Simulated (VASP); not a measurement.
Mg3Zn: single point with PBEsol

Mg3Zn:

```
CELL_PARAMETERS angstrom
4.39698 0.25653 -0.25653
0.25653 4.39698 -0.25653
-0.25653 -0.25653 4.39698
ATOMIC_POSITIONS crystal
Mg 0.50000 0.50000 0.00000
Mg 0.50000 0.00000 0.50000
Mg 0.00000 0.50000 0.50000
Zn 0.00000 0.00000 0.00000
```

The cell comes from a database or a generator and needn't be the stable form of this composition.

The cell isn't the ideal one: strained and moved within a subgroup.

```yaml
Program: VASP 6.6.1
Task: single point
Functional: PBEsol
Potentials_or_basis: VASP PAW PBE potentials, release 64 (Mg, Zn)
Cutoff: 520 eV
k_mesh: 8 × 8 × 8
Occupations: gaussian, width 0.05 eV
Spin: no spin polarisation
```

```json
{"Pressure": "-1.1 GPa", "Band gap on the k mesh": "none (metal or under the smearing width)"}
```

Stress tensor (GPa, compression positive):
```
-1.07 -2.65  2.65
-2.65 -1.07  2.65
 2.65  2.65 -1.07
```

Levels at points of the mesh, in eV from the Fermi level:
```csv
k point,band 5,band 6,band 7,band 8,band 9,band 10,band 11,band 12,band 13,band 14
"(0.00, 0.00, 0.00)",-7.05,-7.03,-0.24,-0.24,-0.18,-0.16,1.76,1.76,5.50,6.02
"(0.50, 0.00, 0.00)",-7.04,-5.80,-5.24,0.82,1.02,1.37,2.08,2.34,3.36,3.47
"(0.50, 0.50, 0.00)",-7.00,-4.48,-3.72,-2.96,-2.95,1.87,2.36,3.53,4.53,5.17
"(0.50, 0.50, 0.50)",-7.00,-3.52,-2.53,-1.50,-1.50,-1.46,-1.28,-0.13,-0.13,9.95
```

Run time: 34 s on 1 thread of Intel(R) Xeon(R) Platinum 8559C (Emerald Rapids), on a shared host, peak memory 0.26 GiB.

Caveat: the PAW data sets were made with another functional, which shifts forces and pressure a little.
